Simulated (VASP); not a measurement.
# ScIn (P4/mmm) in VASP: a series of runs, part 2 of 2

VASP 6.6.1. Earlier steps stand in the parts before.

### 3 Single point, PBEsol, collinear spin

This run uses another cell than the first one, of 22.35 Å³/atom.

Input file INCAR:

```
ALGO     = Normal         # electronic algorithm
EDIFF    = 1E-6           # SCF threshold, eV
ENCUT    = 520            # plane-wave cutoff, eV
GGA      = PS             # functional
ISIF     = 2              # what is computed and relaxed
ISMEAR   = -1             # smearing method
ISPIN    = 2              # spin polarisation
LASPH    = True           # aspherical terms in the spheres
LCHARG   = True           # write CHGCAR
LELF     = True           # ELF
LMAXMIX  = 4              # l up to which the mixer works
LORBIT   = 11             # projections on sites
LREAL    = False          # projectors in reciprocal space
LVHAR    = True         
LWAVE    = False          # write WAVECAR
MAGMOM   = 1 0            # initial moments
NBANDS   = 23             # bands
NELM     = 150            # most SCF steps
PREC     = Accurate       # precision mode
SIGMA    = 0.05           # smearing width, eV
```

Input file KPOINTS:

```
k-points
0
Gamma
  11 11 8
```

Input file POSCAR:

```
ScIn
1.0
    3.2216320710      0.0000000000      0.0000000000
    0.0000000000      3.2216320710      0.0000000000
    0.0000000000      0.0000000000      4.3074711190
Sc In
1 1
Direct
    0.0000000000      0.0000000000      0.0000000000
    0.5000000000      0.5000000000      0.5000000000
```

Potentials or basis: VASP PAW PBE potentials, release 64 (Sc_sv, In_d).

Launch:

```bash
> cat potpaw_PBE.64/Sc_sv/POTCAR potpaw_PBE.64/In_d/POTCAR > POTCAR
> mpirun -np 1 vasp_std > vasp.out
```

OUTCAR:

```text
EDIFF = 1E-6
   ENCUT = 520
   GGA = PS
   ISIF = 2
   ISMEAR = -1
   ISPIN = 2
   LASPH = True
   LORBIT = 11
   LREAL = False
   NELM = 150
   PREC = Accurate

 ion  position               nearest neighbor table
   1  0.000  0.000  0.000-   2 3.13   2 3.13   2 3.13   2 3.13   2 3.13   2 3.13   2 3.13   2 3.13

   2  0.500  0.500  0.500-   1 3.13   1 3.13   1 3.13   1 3.13   1 3.13   1 3.13   1 3.13   1 3.13

  LATTYP: Found a simple tetragonal cell.
 ALAT       =     3.2216320710
 C/A-ratio  =     1.3370462623

  Lattice vectors:

 A1 = (   3.2216320710,   0.0000000000,   0.0000000000)
 A2 = (   0.0000000000,   3.2216320710,   0.0000000000)
 A3 = (   0.0000000000,   0.0000000000,   4.3074711190)

Analysis of symmetry for initial positions (statically):
=====================================================================
 Subroutine PRICEL returns:
 Original cell was already a primitive cell.

 Routine SETGRP: Setting up the symmetry group for a
 simple tetragonal supercell.

 Subroutine GETGRP returns: Found 16 space group operations
 (whereof 16 operations were pure point group operations)
 out of a pool of 16 trial point group operations.

The static configuration has the point symmetry D_4h.

Analysis of symmetry for dynamics (positions and initial velocities):
=====================================================================
 Subroutine PRICEL returns:
 Original cell was already a primitive cell.

 Routine SETGRP: Setting up the symmetry group for a
 simple tetragonal supercell.

 Subroutine GETGRP returns: Found 16 space group operations
 (whereof 16 operations were pure point group operations)
 out of a pool of 16 trial point group operations.

The dynamic configuration has the point symmetry D_4h.

Analysis of structural, dynamic, and magnetic symmetry:
=====================================================================
[... 151 lines left out ...]
  ---------------------------------------------------
  ext. energy  EPLUGINS =         0.00000000
  ---------------------------------------------------
  free energy    TOTEN  =       -10.59275522 eV

  energy without entropy =      -10.58054097  energy(sigma->0) =      -10.58664809

 E-fermi :   6.7296     XC(G=0): -10.7771

 val. band max:        6.7287570175   @ k =   0.3636   0.0909   0.0000
 cond. band min:       6.7311141077   @ k =   0.2727   0.0000   0.0000
 fundamental gap:      0.0023570902
 Fermi energy:         6.7296289657

 spin component 1

 k-point     1 :       0.0000    0.0000    0.0000
  band No.  band energies     occupation
      1     -42.8773      1.00000
      2     -21.6109      1.00000
      3     -21.4889      1.00000
      4     -21.4889      1.00000
      5      -7.7613      1.00000
      6      -7.5524      1.00000
[... 613 lines left out ...]
     22      19.8678      0.00000
     23      21.3445      0.00000

 [... further k-points ...]

 spin component 2

 k-point     1 :       0.0000    0.0000    0.0000
  band No.  band energies     occupation
      1     -42.7120      1.00000
      2     -21.5215      1.00000
      3     -21.2798      1.00000
      4     -21.2798      1.00000
      5      -7.7600      1.00000
      6      -7.5541      1.00000
[... 613 lines left out ...]
     22      20.0030      0.00000
     23      21.3974      0.00000

 [... further k-points ...]

------------------------ aborting loop because EDIFF is reached ----------------------------------------

  FORCE on cell =-STRESS in cart. coord.  units (eV):
  Direction    XX          YY          ZZ          XY          YZ          ZX
  --------------------------------------------------------------------------------------
  -------------------------------------------------------------------------------------
  Total       -0.6739872     -0.6739872     -0.6746683      0.0000000      0.0000000      0.0000000
  in kB      -24.1539410    -24.1539410    -24.1783475      0.0000000      0.0000000      0.0000000
  external PRESSURE =     -24.1620765 kB  Pullay stress =       0.0000000 kB

 VOLUME and BASIS-vectors are now :
 -----------------------------------------------------------------------------
  energy-cutoff  :      520.00
  volume of cell :       44.71
      direct lattice vectors                 reciprocal lattice vectors
     3.221632071  0.000000000  0.000000000     0.310401678  0.000000000  0.000000000
     0.000000000  3.221632071  0.000000000     0.000000000  0.310401678  0.000000000
     0.000000000  0.000000000  4.307471119     0.000000000  0.000000000  0.232154778

 POSITION                                       TOTAL-FORCE (eV/Angst)
 -----------------------------------------------------------------------------------
      0.00000      0.00000      0.00000         0.000000      0.000000      0.000000
      1.61082      1.61082      2.15374         0.000000      0.000000      0.000000
 -----------------------------------------------------------------------------------
    total drift:                                0.000000      0.000000     -0.000000

  FREE ENERGIE OF THE ION-ELECTRON SYSTEM (eV)
  ---------------------------------------------------
  free  energy   TOTEN  =       -10.5927552215 eV

  energy  without entropy=      -10.5805409676  energy(sigma->0) =      -10.58664809

 total charge

# of ion       s       p       d       tot
------------------------------------------
    1        2.199   6.110   1.076   9.385
    2        0.881   0.813   9.833  11.526
--------------------------------------------------
tot          3.080   6.923  10.908  20.911

 magnetization (x)

# of ion       s       p       d       tot
------------------------------------------
    1        0.008   0.008   0.197   0.213
    2       -0.004  -0.005   0.003  -0.006
--------------------------------------------------
tot          0.004   0.003   0.200   0.207
```

It took 76 s on 1 thread of AMD EPYC 9R45 (Zen 5), shared host; peak memory 0.25 GiB.

What came out:

```
Free energy                                           : -10.5928 eV
Pressure                                              : -2.4 GPa
Net moment                                            : 0.30 μB per cell
Site moments                                          : Sc +0.21; In -0.01 μB
Valence electrons inside the program's atomic spheres : Sc 9.38; In 11.53
```

Caveat: a moment this small can come from the mesh or the smearing; the PAW data sets were made with another functional, which shifts forces and pressure a little; spin-orbit coupling is left out, which moves the levels of the heavy elements.

### 4 Single point, PBEsol, collinear spin

This run uses another cell than the first one, of 22.35 Å³/atom.

Input file INCAR:

```
SYSTEM = ScIn
PREC = Accurate
ENCUT = 520
EDIFF = 1E-7
ISMEAR = -1
SIGMA = 0.05
LREAL = .FALSE.
LASPH = .TRUE.
NELM = 150
ALGO = Normal
ISIF = 2
LWAVE = .FALSE.
LCHARG = .TRUE.
ISPIN = 2
MAGMOM = 1 0
LORBIT = 11
LMAXMIX = 4
GGA = PS
LELF = .TRUE.
LVHAR = .TRUE.
NBANDS = 23
```

Input file KPOINTS:

```
Automatic mesh
0
G
  11 11 8
  0 0 0
```

POSCAR is that of step 3.

Launch:

```bash
> cat potpaw_PBE.64/Sc_sv/POTCAR potpaw_PBE.64/In_d/POTCAR > POTCAR
> mpirun -np 1 vasp_std > vasp.out
```

Run time: 83 s. Hardware: 1 thread of AMD EPYC 9R45 (Zen 5), shared host; peak memory 0.25 GiB.

It converged, with:

- Free energy: -10.5928 eV
- Pressure: -2.4 GPa
- Net moment: 0.30 μB per cell
- Site moments: Sc +0.21; In -0.01 μB
- Valence electrons inside the program's atomic spheres: Sc 9.38; In 11.53

Levels at points of the mesh, in eV from the Fermi level:
Spin up:
| k point | band 9 | band 10 | band 11 | band 12 | band 13 | band 14 | band 15 | band 16 |
| --- | --- | --- | --- | --- | --- | --- | --- | --- |
| (0.00, 0.00, 0.00) | -14.03 | -8.70 | -0.86 | -0.34 | -0.09 | 2.38 | 2.38 | 3.08 |
| (0.00, 0.00, 0.50) | -14.03 | -7.38 | -4.83 | -0.34 | 1.33 | 1.62 | 1.62 | 3.06 |
Spin down:
| k point | band 9 | band 10 | band 11 | band 12 | band 13 | band 14 | band 15 | band 16 |
| --- | --- | --- | --- | --- | --- | --- | --- | --- |
| (0.00, 0.00, 0.00) | -14.03 | -8.65 | -0.62 | -0.04 | 0.16 | 2.49 | 2.49 | 3.17 |
| (0.00, 0.00, 0.50) | -14.03 | -7.37 | -4.64 | 0.17 | 1.48 | 1.71 | 1.71 | 3.15 |

Caveat: a moment this small can come from the mesh or the smearing; the PAW data sets were made with another functional, which shifts forces and pressure a little; spin-orbit coupling is left out, which moves the levels of the heavy elements.

### 5 Relaxation of shape and atoms at fixed volume, PBEsol, collinear spin

This run uses another cell than the first one, of 12.29 Å³/atom.

Input file INCAR:

```
  ALGO = Normal
  EDIFF = 1E-6
  EDIFFG = -0.01
  ENCUT = 600
  GGA = PS
  IBRION = 2
  ISIF = 4
  ISMEAR = -1
  ISPIN = 2
  LASPH = T
  LCHARG = F
  LMAXMIX = 4
  LORBIT = 11
  LREAL = F
  LWAVE = F
  MAGMOM = 1 0
  NELM = 150
  NSW = 50
  PREC = Accurate
  SIGMA = 0.05
```

Input file KPOINTS:

```
k-points
0
Gamma
  11 11 8
```

Input file POSCAR:

```
ScIn
1.0
    2.6176852335      0.0000000000      0.0000000000
    0.0000000000      2.6176852335      0.0000000000
    0.0000000000      0.0000000000      3.5884103237
Sc In
1 1
Direct
    0.0000000000      0.0000000000      0.0000000000
    0.5000000000      0.5000000000      0.5000000000
```

Launch:

```bash
> cat potpaw_PBE.64/Sc_sv/POTCAR potpaw_PBE.64/In_d/POTCAR > POTCAR
> mpirun -np 1 vasp_std > vasp.out
```

Run time: 2 min. Hardware: 1 thread of Intel Xeon 6975P-C (Granite Rapids), shared host; peak memory 0.23 GiB.

The run converged. Its results:

```
Free energy                                           : -5.6951 eV
Energy gained by relaxing                             : 3.6 meV/atom
Ionic steps                                           : 5
Pressure after relaxing                               : 137.6 GPa
Band gap on the k mesh                                : zero (filled and empty bands overlap)
Net moment                                            : 0.00 μB per cell
Valence electrons inside the program's atomic spheres : Sc 10.59; In 12.51
```

The path:
| step | energy change (eV) | largest force (eV/Å) | pressure (GPa) | volume (Å³) |
| --- | --- | --- | --- | --- |
| 1 | 0.0000 | 0.0000 | 138.26 | 24.59 |
| 2 | -0.0053 | 0.0000 | 137.96 | 24.59 |
| 3 | -0.0066 | 0.0000 | 137.42 | 24.59 |
| 4 | -0.0072 | 0.0000 | 137.56 | 24.59 |
| 5 | -0.0072 | 0.0000 | 137.61 | 24.59 |

Final structure:
```cif
data_structure
_symmetry_space_group_name_H-M 'P 1'
_symmetry_Int_Tables_number 1
_cell_length_a 2.5878
_cell_length_b 2.5878
_cell_length_c 3.6719
_cell_angle_alpha 90.000
_cell_angle_beta 90.000
_cell_angle_gamma 90.000
_cell_volume 24.59
loop_
_atom_site_label
_atom_site_type_symbol
_atom_site_fract_x
_atom_site_fract_y
_atom_site_fract_z
_atom_site_occupancy
Sc1 Sc 0.00000 0.00000 0.00000 1
In1 In 0.50000 0.50000 0.50000 1
```

Levels at points of the mesh, in eV from the Fermi level:
Spin up:
| k point | band 9 | band 10 | band 11 | band 12 | band 13 | band 14 | band 15 | band 16 |
| --- | --- | --- | --- | --- | --- | --- | --- | --- |
| (0.00, 0.00, 0.00) | -14.63 | -11.84 | -1.18 | -0.68 | 0.64 | 4.65 | 4.65 | 6.28 |
| (0.00, 0.00, 0.50) | -14.63 | -9.24 | -5.76 | -1.01 | 1.12 | 2.98 | 2.98 | 6.18 |
Spin down:
| k point | band 8 | band 9 | band 10 | band 11 | band 12 | band 13 | band 14 | band 15 | band 16 | band 17 |
| --- | --- | --- | --- | --- | --- | --- | --- | --- | --- | --- |
| (0.00, 0.00, 0.00) | -15.05 | -14.63 | -11.84 | -1.18 | -0.68 | 0.64 | 4.65 | 4.65 | 6.28 | 10.42 |
| (0.00, 0.00, 0.50) | -14.93 | -14.63 | -9.24 | -5.76 | -1.01 | 1.12 | 2.98 | 2.98 | 6.18 | 14.03 |

Caveat: the PAW data sets were made with another functional, which shifts forces and pressure a little; spin-orbit coupling is left out, which moves the levels of the heavy elements.

### 6 The runs side by side

```csv
task,cell,cutoff (eV),gap on the mesh (eV),pressure (GPa),moment (μB)
single point,"a = 2.837, b = 2.837, c = 3.889 Å, 2 atoms",520,none,47.5,0.00
single point,"a = 3.222, b = 3.222, c = 4.307 Å, 2 atoms",520,none,-2.4,0.30
relaxation of shape and atoms at fixed volume,"relaxed from a = 2.618, b = 2.618, c = 3.588 Å, 2 atoms",600,none,137.6,0.00
```

Alike in all rows: level PBEsol; potentials or basis VASP PAW PBE potentials, release 64 (Sc_sv, In_d); spin collinear; k mesh 11 × 11 × 8; smearing fermi-dirac 0.05 eV.

Caveats: the PAW data sets were made with another functional, which shifts forces and pressure a little; spin-orbit coupling is left out, which moves the levels of the heavy elements; the cell stands under pressure (at least some runs); a moment this small can come from the mesh or the smearing (at least some runs).

Absolute energies hang on the potentials; compare differences alone.
